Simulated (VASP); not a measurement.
Write the native input for VASP 6.6.1 that does the following.

| Quantity | Value |
| --- | --- |
| Task | single point |
| Functional | r2SCAN |
| Potentials or basis | VASP PAW PBE potentials, release 64 (Ca_sv, Sn_d, F) |
| Cutoff | 520 eV |
| k mesh | 5 × 5 × 3 |
| Occupations | fermi-dirac, width 0.05 eV |
| Spin | no spin polarisation |
| Dipole correction | no |
| Further INCAR settings | ALGO = Normal; EDIFF = 1e-06; NBANDS = 35 |

Crystal: CaSnF4.

```
Ca Sn F
1.0
     3.95668    0.00000    0.00000
     0.00000    3.95668    0.00000
     0.00000    0.00000    5.70583
Ca Sn F
1 1 4
Cartesian
  0.0000 0.0000 2.8529
  1.9783 1.9783 0.0000
  1.9783 0.0000 1.5155
  1.9783 0.0000 4.1903
  0.0000 1.9783 4.1903
  0.0000 1.9783 1.5155
```

One way to write it, as run:

POSCAR

```
CaSnF4
1.0
    3.9566757487      0.0000000000      0.0000000000
    0.0000000000      3.9566757487      0.0000000000
    0.0000000000      0.0000000000      5.7058339591
Ca Sn F
1 1 4
Direct
    0.0000000000      0.0000000000      0.5000000000
    0.5000000000      0.5000000000      0.0000000000
    0.5000000000      0.0000000000      0.2656128886
    0.5000000000      0.0000000000      0.7343871114
    0.0000000000      0.5000000000      0.7343871114
    0.0000000000      0.5000000000      0.2656128886
```

INCAR.step1

```
PREC = Accurate
ENCUT = 520
ISMEAR = -1
SIGMA = 0.05
LREAL = F
LASPH = T
NELM = 80
NBANDS = 35
GGA = PE
ALGO = Normal
EDIFF = 1E-4
LWAVE = T
LCHARG = F
```

INCAR.step2

```
PREC = Accurate
ENCUT = 520
EDIFF = 1E-6
ISMEAR = -1
SIGMA = 0.05
LREAL = F
LASPH = T
NELM = 80
ALGO = Normal
ISIF = 2
LWAVE = F
LCHARG = F
METAGGA = R2SCAN
LMIXTAU = T
NBANDS = 35
ISTART = 1
```

KPOINTS

```
regular mesh
0
Gamma
  5 5 3
```

Potentials or basis: VASP PAW PBE potentials, release 64 (Ca_sv, Sn_d, F).

The run is started by

```sh
$ cat potpaw_PBE.64/Ca_sv/POTCAR potpaw_PBE.64/Sn_d/POTCAR potpaw_PBE.64/F/POTCAR > POTCAR
$ cp INCAR.step1 INCAR
$ mpirun -np 1 vasp_std > vasp.out
$ cp INCAR.step2 INCAR
$ mpirun -np 1 vasp_std > vasp.out
```

Results of the run:

```json
{
 "Pressure": "0.2 GPa",
 "Largest force": "0.020 eV/Å",
 "Band gap on the k mesh": "4.07 eV, indirect (least direct gap 4.42 eV)"
}
```

Caveat: the PAW data sets were made with another functional, which shifts forces and pressure a little; spin-orbit coupling is left out, which moves the levels of the heavy elements.

It took 3.6 min on 1 thread of AMD EPYC 7R13 (shared host), peak memory 0.18 GiB.
